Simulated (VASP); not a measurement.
# ScF3: input slips in a relaxation and what they do

Some relaxations of ScF3 get a fault in the input on purpose. Which of them show, and how? The starting structure is a measured crystal structure from the Crystallography Open Database. The first relaxation on each setting starts from this cell expanded by 3 % in volume.

Method: Kohn-Sham DFT with plane waves and PAW; PBEsol, in VASP 6.6.1.

### 1. Starting point

It takes space group Pm-3m (No. 221, cubic). Conventional cell: a = 4.012 Å, b = 4.012 Å, c = 4.012 Å, α = 90.00°, β = 90.00°, γ = 90.00°. Sc has 6 F at 2.01 Å nearest. F has 2 Sc at 2.01 Å nearest. Farther neighbours and most contacts between anions are not listed.

Structure file:

```xyz
4
Lattice="4.0125 0.0000 0.0000 0.0000 4.0125 0.0000 0.0000 0.0000 4.0125" Properties=species:S:1:pos:R:3 pbc="T T T"
Sc    0.0000    0.0000    0.0000
F     0.0000    0.0000    2.0062
F     0.0000    2.0062    0.0000
F     2.0062    0.0000    0.0000
```

### 2. Reference relaxation

INCAR reads:

```
SYSTEM = ScF3
PREC = Accurate
ENCUT = 520
EDIFF = 1E-06
NELM = 100
ISMEAR = 0
SIGMA = 0.03
LREAL = .FALSE.
ALGO = Normal
GGA = PS
NBANDS = 22
LORBIT = 11
LWAVE = .FALSE.
LCHARG = .FALSE.
KPAR = 4
IBRION = 2
NSW = 50
ISIF = 3
EDIFFG = -0.004
```

POSCAR reads:

```
ScF3
1.0
    4.0521798115      0.0000000000      0.0000000000
    0.0000000000      4.0521798115      0.0000000000
    0.0000000000      0.0000000000      4.0521798115
Sc F
1 3
Direct
    0.0000000000      0.0000000000      0.0000000000
    0.0000000000      0.0000000000      0.5000000000
    0.0000000000      0.5000000000      0.0000000000
    0.5000000000      0.0000000000      0.0000000000
```

KPOINTS reads:

```
Automatic mesh
0
Gamma
6 6 6
0 0 0
```

The projector-augmented-wave data sets are Sc_sv and F (PBE family, release 64).

On the command line:

```console
$ mpirun -np 4 vasp_std
```

Log:

```text
[banner, memory and clock lines left out]
running    4 mpi-ranks, on    1 nodes
 distrk:  each k-point on    1 cores,    4 groups
 distr:  one band on    1 cores,    1 groups

 POSCAR found type information on POSCAR ScF
 POSCAR found :  2 types and       4 ions
|                                                                             |
|               ----> ADVICE to this user running VASP <----                  |
|                                                                             |
|     You enforced a specific xc type in the INCAR file but a different       |
|     [... a line on the potential file left out ...]
|     I HOPE YOU KNOW WHAT YOU ARE DOING!                                     |
|                                                                             |

 LDA part: xc-table for (Slater+PW92), standard interpolation
 POSCAR, INCAR and KPOINTS ok, starting setup
 FFT: planning ... GRIDC
 FFT: planning ... GRID_SOFT
 FFT: planning ... GRID
 WAVECAR not read
 entering main loop
       N       E                     dE             d eps       ncg     rms          rms(c)
DAV:   1     0.421927821598E+03    0.42193E+03   -0.15508E+04   880   0.148E+03
DAV:   2     0.110809620648E+02   -0.41085E+03   -0.39643E+03  1146   0.455E+02
DAV:   3    -0.311938824366E+02   -0.42275E+02   -0.41476E+02  1204   0.164E+02
DAV:   4    -0.326105308138E+02   -0.14166E+01   -0.14146E+01  1158   0.285E+01
DAV:   5    -0.326379059354E+02   -0.27375E-01   -0.27372E-01  1070   0.410E+00    0.155E+01
DAV:   6    -0.283639079493E+02    0.42740E+01   -0.14238E+01  1378   0.499E+01    0.686E+00
DAV:   7    -0.283300634807E+02    0.33844E-01   -0.11619E+00  1210   0.802E+00    0.398E+00
DAV:   8    -0.283128071462E+02    0.17256E-01   -0.40275E-01  1238   0.611E+00    0.100E+00
DAV:   9    -0.282982217862E+02    0.14585E-01   -0.51070E-02  1200   0.177E+00    0.248E-01
DAV:  10    -0.283008119192E+02   -0.25901E-02   -0.53962E-03  1016   0.128E+00    0.226E-01
DAV:  11    -0.283004924443E+02    0.31947E-03   -0.70628E-03  1228   0.111E+00    0.133E-01
DAV:  12    -0.283003202012E+02    0.17224E-03   -0.81694E-04  1176   0.502E-01    0.182E-02
DAV:  13    -0.283003273062E+02   -0.71049E-05   -0.57605E-05  1016   0.645E-02    0.160E-02
DAV:  14    -0.283003239866E+02    0.33196E-05   -0.91844E-06  1168   0.520E-02    0.378E-03
DAV:  15    -0.283003241775E+02   -0.19088E-06   -0.15954E-06   648   0.102E-02
   1 F= -.28300324E+02 E0= -.28300324E+02  d E =-.283003E+02
 curvature:   0.00 expect dE= 0.000E+00 dE for cont linesearch  0.000E+00
 trial: gam= 0.00000 g(F)=  0.000E+00 g(S)=  0.200E-01 ort = 0.000E+00 (trialstep = 0.100E+01)
 search vector abs. value=  0.200E-01
 bond charge predicted
       N       E                     dE             d eps       ncg     rms          rms(c)
DAV:   1    -0.285256068325E+02   -0.22528E+00   -0.52721E+00  1060   0.230E+01    0.408E+00
DAV:   2    -0.283281256109E+02    0.19748E+00   -0.82333E-01   970   0.680E+00    0.122E+00
DAV:   3    -0.283090259359E+02    0.19100E-01   -0.38628E-02  1102   0.383E+00    0.402E-01
DAV:   4    -0.283061510966E+02    0.28748E-02   -0.63438E-03  1204   0.104E+00    0.200E-01
DAV:   5    -0.283059873594E+02    0.16374E-03   -0.96443E-04   912   0.262E-01    0.512E-02
DAV:   6    -0.283059863781E+02    0.98131E-06   -0.67150E-05  1244   0.105E-01    0.173E-02
DAV:   7    -0.283059882091E+02   -0.18311E-05   -0.70661E-06   886   0.221E-02    0.274E-03
DAV:   8    -0.283059886281E+02   -0.41899E-06   -0.42164E-07   584   0.117E-02
   2 F= -.28305989E+02 E0= -.28305989E+02  d E =-.566445E-02
 trial-energy change:   -0.005664  1 .order   -0.005616   -0.020001    0.008769
 step:   0.6973(harm=  0.6952)  dis= 0.00000  next Energy=   -28.307314 (dE=-0.699E-02)
 bond charge predicted
       N       E                     dE             d eps       ncg     rms          rms(c)
DAV:   1    -0.283273808321E+02   -0.21393E-01   -0.48547E-01  1060   0.703E+00    0.122E+00
DAV:   2    -0.283094058839E+02    0.17975E-01   -0.73817E-02   970   0.204E+00    0.355E-01
DAV:   3    -0.283076365541E+02    0.17693E-02   -0.31106E-03  1096   0.107E+00    0.124E-01
DAV:   4    -0.283073590815E+02    0.27747E-03   -0.65941E-04  1218   0.325E-01    0.497E-02
DAV:   5    -0.283073416422E+02    0.17439E-04   -0.79433E-05   996   0.827E-02    0.884E-03
DAV:   6    -0.283073406657E+02    0.97651E-06   -0.67001E-06  1140   0.343E-02
   3 F= -.28307341E+02 E0= -.28307341E+02  d E =-.701649E-02
 curvature:  -0.35 expect dE=-0.932E-07 dE for cont linesearch -0.932E-07
 trial: gam= 0.00000 g(F)=  0.510E-67 g(S)=  0.268E-06 ort =-0.732E-04 (trialstep = 0.939E+00)
 search vector abs. value=  0.268E-06
 reached required accuracy - stopping structural energy minimisation
```

It took 16 s on 4 MPI ranks of AMD EPYC 7R43, shared host; peak memory 0.62 GiB; 62 s of CPU time.

Lines that name or quote the potential files are left out of all logs, and their timing lines are given in words.

OUTCAR, selected parts (step 2):

```text
ion  position               nearest neighbor table
   1  0.000  0.000  0.000-   2 2.03   3 2.03   4 2.03   2 2.03   3 2.03   4 2.03
   2  0.000  0.000  0.500-   1 2.03   1 2.03
   3  0.000  0.500  0.000-   1 2.03   1 2.03
   4  0.500  0.000  0.000-   1 2.03   1 2.03

  LATTYP: Found a simple cubic cell.
 ALAT       =     4.0521798115

 Subroutine GETGRP returns: Found 48 space group operations
 (whereof 48 operations were pure point group operations)

The static configuration has the point symmetry O_h .

 Found     20 irreducible k-points:

   k-points           NKPTS =     20   k-points in BZ     NKDIM =     20   number of bands    NBANDS=     22

   dimension x,y,z NGX =    30 NGY =   30 NGZ =   30
   dimension x,y,z NGXF=    60 NGYF=   60 NGZF=   60

   ENCUT  =  520.0 eV  38.22 Ry    6.18 a.u.   7.53  7.53  7.53*2*pi/ulx,y,z

   NELECT =      32.0000    total number of electrons

 k-points in reciprocal lattice and weights: Automatic mesh
   0.00000000  0.00000000  0.00000000       0.005
   0.16666667  0.00000000  0.00000000       0.028
   0.33333333  0.00000000  0.00000000       0.028
   0.50000000  0.00000000  0.00000000       0.014
   0.16666667  0.16666667  0.00000000       0.056
   0.33333333  0.16666667  0.00000000       0.111
   0.50000000  0.16666667  0.00000000       0.056
   0.33333333  0.33333333  0.00000000       0.056
   0.50000000  0.33333333  0.00000000       0.056
[...]
0.50000000  0.50000000  0.33333333       0.028
   0.50000000  0.50000000  0.50000000       0.005

 average (electrostatic) potential at core
       1 -50.9715       2 -79.5415       3 -79.5415       4 -79.5415

 E-fermi :  -3.3235

 k-point     1 :       0.0000    0.0000    0.0000
  band No.  band energies     occupation
    ...
     12      -4.1890      2.00000
     13      -4.1890      2.00000
     14      -4.1424      2.00000
     15      -4.1424      2.00000
     16      -4.1424      2.00000
     17       2.5900      0.00000
     18       2.5900      0.00000
     19       2.5900      0.00000
     20       4.2387      0.00000
     21       4.2387      0.00000
    ...

 k-point     2 :       0.1667    0.0000    0.0000
  band No.  band energies     occupation
    ...
     12      -4.3056      2.00000
     13      -4.3056      2.00000
     14      -4.2189      2.00000
     15      -4.1558      2.00000
     16      -4.1558      2.00000
     17       2.5995      0.00000
     18       2.8118      0.00000
     19       2.8118      0.00000
     20       4.2456      0.00000
     21       4.5182      0.00000
    ...

 k-point     3 :       0.3333    0.0000    0.0000
  band No.  band energies     occupation
    ...
     12      -4.5826      2.00000
     13      -4.5826      2.00000
     14      -4.2778      2.00000
     15      -4.1535      2.00000
     16      -4.1535      2.00000
     17       2.6185      0.00000
     18       3.2521      0.00000
     19       3.2521      0.00000
     20       4.2588      0.00000
     21       5.1282      0.00000
    ...

  Total        0.0027217      0.0027217      0.0027217      0.0000000      0.0000000      0.0000000
  in kB        0.0667825      0.0667825      0.0667825      0.0000000      0.0000000      0.0000000
  external PRESSURE =       0.0667825 kB  Pullay stress =       0.0000000 kB

  energy-cutoff  :      520.00
  volume of cell :       65.30
      direct lattice vectors                 reciprocal lattice vectors
     4.026841170 -0.000000000  0.000000000     0.248333609  0.000000000 -0.000000000
     0.000000000  4.026841170  0.000000000     0.000000000  0.248333609  0.000000000
     0.000000000 -0.000000000  4.026841170    -0.000000000 -0.000000000  0.248333609

 POSITION                                       TOTAL-FORCE (eV/Angst)
 -----------------------------------------------------------------------------------
      0.00000      0.00000      0.00000        -0.000000      0.000000      0.000000
      0.00000     -0.00000      2.01342         0.000000     -0.000000      0.000000
      0.00000      2.01342      0.00000        -0.000000      0.000000      0.000000
      2.01342     -0.00000      0.00000        -0.000000      0.000000      0.000000
 -----------------------------------------------------------------------------------
    total drift:                               -0.000000      0.000000      0.000000

  FREE ENERGIE OF THE ION-ELECTRON SYSTEM (eV)
  ---------------------------------------------------
  free  energy   TOTEN  =       -28.3073406657 eV

  energy  without entropy=      -28.3073406657  energy(sigma->0) =      -28.30734067

 reached required accuracy - stopping structural energy minimisation

 total charge
# of ion       s       p       d       tot
------------------------------------------
    1        2.196   6.264   0.963   9.423
    2        1.734   4.380   0.000   6.114
    3        1.734   4.380   0.000   6.114
    4        1.734   4.380   0.000   6.114
--------------------------------------------------
tot          7.398  19.405   0.963  27.765

[... 3 further parts left out ...]
```

The PAW data sets were made with PBE, which is usual practice but a small mismatch for other functionals. The run keeps the 48 symmetry operations of its start, so it cannot find a distortion of lower symmetry.

The reference relaxation ends at 16.324 Å³ an atom.

### 3. Relaxation with a smearing far too wide

A slip made on purpose: a smearing far too wide. Against step 2 the input has SIGMA = 2 (also changed: NELM).

Edit INCAR of step 2 so:

```diff
@@ -4,5 +4,5 @@
 EDIFF = 1E-06
-NELM = 100
+NELM = 60
 ISMEAR = 0
-SIGMA = 0.03
+SIGMA = 2
 LREAL = .FALSE.
```

POSCAR is that of step 2.

KPOINTS is that of step 2.

On the command line:

```console
$ mpirun -np 4 vasp_std
```

Log:

```text
[banner, memory and clock lines left out]
running    4 mpi-ranks, on    1 nodes
[...]
[... a notice as in an earlier step ...]

 LDA part: xc-table for (Slater+PW92), standard interpolation
 POSCAR, INCAR and KPOINTS ok, starting setup
[...]
entering main loop
       N       E                     dE             d eps       ncg     rms          rms(c)
DAV:   1     0.420894105515E+03    0.42089E+03   -0.15508E+04   880   0.148E+03
DAV:   2     0.108089498176E+02   -0.41009E+03   -0.39568E+03  1146   0.455E+02
DAV:   3    -0.311939919764E+02   -0.42003E+02   -0.40281E+02  1204   0.163E+02
DAV:   4    -0.326106468882E+02   -0.14167E+01   -0.14146E+01  1158   0.285E+01
[...]
DAV:  13    -0.283312735817E+02   -0.72599E-06   -0.85278E-05  1294   0.999E-02    0.129E-02
DAV:  14    -0.283312715094E+02    0.20723E-05   -0.98694E-06  1152   0.474E-02    0.180E-03
DAV:  15    -0.283312716980E+02   -0.18854E-06   -0.73110E-07   656   0.867E-03
   1 F= -.28331272E+02 E0= -.28199141E+02  d E =-.283313E+02
[...]
DAV:   6    -0.283343353517E+02    0.16978E-06   -0.41757E-05  1212   0.913E-02    0.122E-02
DAV:   7    -0.283343371147E+02   -0.17630E-05   -0.25492E-06   720   0.241E-02    0.751E-03
DAV:   8    -0.283343365990E+02    0.51565E-06   -0.11751E-06   674   0.235E-02
   2 F= -.28334337E+02 E0= -.28216209E+02  d E =-.306490E-02
 trial-energy change:   -0.003065  1 .order   -0.002983   -0.009555    0.003589
 step:   0.7342(harm=  0.7269)  dis= 0.00000  next Energy=   -28.334812 (dE=-0.354E-02)
[...]
N       E                     dE             d eps       ncg     rms          rms(c)
DAV:   1    -0.283421639068E+02   -0.78268E-02   -0.17796E-01  1060   0.425E+00    0.737E-01
DAV:   2    -0.283356252400E+02    0.65387E-02   -0.26809E-02   958   0.123E+00    0.224E-01
DAV:   3    -0.283349232135E+02    0.70203E-03   -0.13440E-03  1066   0.724E-01    0.773E-02
DAV:   4    -0.283348221620E+02    0.10105E-03   -0.25767E-04  1202   0.174E-01    0.326E-02
DAV:   5    -0.283348131117E+02    0.90502E-05   -0.31860E-05   968   0.501E-02    0.694E-03
DAV:   6    -0.283348124139E+02    0.69784E-06   -0.31368E-06   856   0.229E-02
   3 F= -.28334812E+02 E0= -.28213098E+02  d E =-.354072E-02
[...]
reached required accuracy - stopping structural energy minimisation
```

Run time: 14 s. Hardware: 4 MPI ranks; peak memory 0.63 GiB.

OUTCAR, selected parts (step 3):

```text
  Total        0.0007600      0.0007600      0.0007600     -0.0000000      0.0000000     -0.0000000
  in kB        0.0185521      0.0185521      0.0185521     -0.0000000      0.0000000     -0.0000000
  external PRESSURE =       0.0185521 kB  Pullay stress =       0.0000000 kB

 POSITION                                       TOTAL-FORCE (eV/Angst)
 -----------------------------------------------------------------------------------
      0.00000      0.00000      0.00000        -0.000000     -0.000000      0.000000
      0.00000      0.00000      2.01687        -0.000000      0.000000      0.000000
      0.00000      2.01687      0.00000         0.000000     -0.000000      0.000000
      2.01687      0.00000     -0.00000        -0.000000     -0.000000      0.000000
 -----------------------------------------------------------------------------------
    total drift:                                0.000000      0.000000      0.000000

  FREE ENERGIE OF THE ION-ELECTRON SYSTEM (eV)
  ---------------------------------------------------
  free  energy   TOTEN  =       -28.3348124139 eV

  energy  without entropy=      -28.0913833738  energy(sigma->0) =      -28.21309789

[... 2 parts as in an earlier step ...]

[... 2 further parts left out ...]
[key lines of the parts left out:]
E-fermi :  -0.3403
```

With a smearing far too wide the cell ends at 16.408 Å³ an atom, +0.51 % from the reference.

### 4. Relaxation with too few electronic steps

A slip made on purpose: too few electronic steps. Against step 2 the input has NELM = 4 (also changed: NSW).

Edit INCAR of step 3 so:

```diff
@@ -4,5 +4,5 @@
 EDIFF = 1E-06
-NELM = 60
+NELM = 4
 ISMEAR = 0
-SIGMA = 2
+SIGMA = 0.03
 LREAL = .FALSE.
@@ -16,3 +16,3 @@
 IBRION = 2
-NSW = 50
+NSW = 30
 ISIF = 3
```

POSCAR is that of step 3.

KPOINTS is that of step 3.

On the command line:

```console
$ mpirun -np 4 vasp_std
```

Log:

```text
[... set-up lines as in an earlier step ...]
 entering main loop
       N       E                     dE             d eps       ncg     rms          rms(c)
[... 4 cycles as in an earlier step ...]
 -----------------------------------------------------------------------------
|                                                                             |
|           W    W    AA    RRRRR   N    N  II  N    N   GGGG   !!!           |
|           W    W   A  A   R    R  NN   N  II  NN   N  G    G  !!!           |
|           W    W  A    A  R    R  N N  N  II  N N  N  G       !!!           |
|           W WW W  AAAAAA  RRRRR   N  N N  II  N  N N  G  GGG   !            |
|           WW  WW  A    A  R   R   N   NN  II  N   NN  G    G                |
|           W    W  A    A  R    R  N    N  II  N    N   GGGG   !!!           |
|                                                                             |
|     The electronic self-consistency was not achieved in the given           |
|     number of steps (NELM). The forces and other quantities evaluated       |
[...]
|     The electronic self-consistency was not achieved in the given           |
[... from here on, the cycles between the ionic steps are left out ...]
   2 F= -.28282573E+02 E0= -.28272069E+02  d E =0.432796E+01
[...]
|     The electronic self-consistency was not achieved in the given           |
   3 F= 0.92743182E+03 E0= 0.92743615E+03  d E =0.960042E+03
   5 F= 0.24790589E+02 E0= 0.24801300E+02  d E =0.574011E+02
   7 F= 0.54898289E+02 E0= 0.54898289E+02  d E =0.875088E+02
   9 F= -.19790108E+02 E0= -.19778390E+02  d E =-.693960E+02
  11 F= -.34354337E+01 E0= -.34354337E+01  d E =-.530413E+02
  13 F= -.63549580E+01 E0= -.63549580E+01  d E =-.559608E+02
  15 F= -.18792601E+02 E0= -.18792601E+02  d E =-.124376E+02
  17 F= 0.39021992E+02 E0= 0.39021992E+02  d E =0.453770E+02
  19 F= -.19390839E+02 E0= -.19390839E+02  d E =-.130359E+02
  21 F= -.27943689E+02 E0= -.27943689E+02  d E =-.215887E+02
  23 F= -.28299116E+02 E0= -.28299116E+02  d E =-.219442E+02
  25 F= -.28305079E+02 E0= -.28305079E+02  d E =-.596334E-02
  27 F= -.28307300E+02 E0= -.28307300E+02  d E =-.818387E-02
  28 F= -.28307334E+02 E0= -.28307334E+02  d E =-.821804E-02
  29 F= -.28307339E+02 E0= -.28307339E+02  d E =-.822351E-02
[...]
reached required accuracy - stopping structural energy minimisation
```

The job ended after 1.8 min (4 MPI ranks; peak memory 0.69 GiB).

Parts of OUTCAR (step 4):

```text
  Total       -0.0048596     -0.0048596     -0.0048596      0.0000000     -0.0000000     -0.0000000
  in kB       -0.1192035     -0.1192035     -0.1192035      0.0000000     -0.0000000     -0.0000000
  external PRESSURE =      -0.1192035 kB  Pullay stress =       0.0000000 kB

 POSITION                                       TOTAL-FORCE (eV/Angst)
 -----------------------------------------------------------------------------------
      0.00000      0.00000      0.00000         0.000000      0.000000      0.000000
     -0.00000     -0.00000      2.01363        -0.000000     -0.000000      0.000000
     -0.00000      2.01363     -0.00000        -0.000000      0.000000      0.000000
      2.01363     -0.00000      0.00000         0.000000      0.000000      0.000000
 -----------------------------------------------------------------------------------
    total drift:                                0.000000      0.000000      0.000000

  FREE ENERGIE OF THE ION-ELECTRON SYSTEM (eV)
  ---------------------------------------------------
  free  energy   TOTEN  =       -28.3073393988 eV

  energy  without entropy=      -28.3073393988  energy(sigma->0) =      -28.30733940

[... 2 parts as in an earlier step ...]

[... 2 further parts left out ...]
[key lines of the parts left out:]
E-fermi :  -3.3260
```

Logs of long relaxations may skip ionic steps without a mark.

The search for the minimum reports success, but an electronic loop had used up its NELM cycles before it reached EDIFF, so the run counts as unconverged.

(Continued in part 2 of 2.)

[Lines on the potential files, build, host, timing and source positions are cut from VASP's logs without a mark.]

[Logs are printed without paths, hosts, clocks, repeated set-up lines and the standing remarks that a program may print on its own settings, such as how far it seeks lower states.]

[Hosts, paths, dates, database ids (printed as entryN), source tags and the programs' standing remarks are cut or masked in the printed files.]
